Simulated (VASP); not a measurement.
Here is a VASP 6.6.1 calculation.

INCAR

```
SYSTEM = CsGeBr3
  ALGO = Normal
  EDIFF = 1E-7
  ENCUT = 520
  GGA = PS
  ISIF = 2
  ISMEAR = 0
  LASPH = .True.
  LCHARG = .True.
  LELF = .True.
  LREAL = .False.
  LVHAR = .True.
  LWAVE = .False.
  NBANDS = 30
  NELM = 100
  PREC = Accurate
  SIGMA = 0.05
```

KPOINTS

```
k-points
0
Gamma
  6 6 6
  0 0 0
```

Contents of POSCAR:

```
CsGeBr3
1.0
    5.5333271400      0.0000000000     -0.0276666357
    0.0000000000      5.5333271400      0.0000000000
   -0.0276666357      0.0000000000      5.5333271400
Cs Ge Br
1 1 3
Direct
    0.0000000000      0.0000000000      0.0000000000
    0.5000000000      0.5000000000      0.5000000000
    0.5000000000      0.5000000000      0.0000000000
    0.5000000000      0.0000000000      0.5000000000
    0.0000000000      0.5000000000      0.5000000000
```

Potentials or basis: VASP PAW PBE potentials, release 64 (Cs_sv, Ge_d, Br).

Command:

```bash
$ cat potpaw_PBE.64/Cs_sv/POTCAR potpaw_PBE.64/Ge_d/POTCAR potpaw_PBE.64/Br/POTCAR > POTCAR
$ mpirun -np 1 vasp_std > vasp.out
```

**Question.** Predict the band gap on the k mesh.

**Answer.** 0.48 eV.

**Question.** Predict the pressure.

**Answer.** -0.8 GPa.

Stress tensor (GPa, compression positive):
```
-0.76  0.00  0.10
 0.00 -0.76  0.00
 0.10  0.00 -0.76
```

Caveat: the cell differs from its parent crystal (strain -0.0100 x Voigt [0, 0, 0, 0, 1, 0]); the PAW data sets were made with another functional, which shifts forces and pressure a little; spin-orbit coupling is left out, which moves the levels of the heavy elements. A k mesh can miss the band edges.

The PBEsol single point behind this (5 atoms in its input) needed 2.2 min of wall time on one MPI rank of AMD EPYC 9R45 (Zen 5). The host was shared with other jobs.
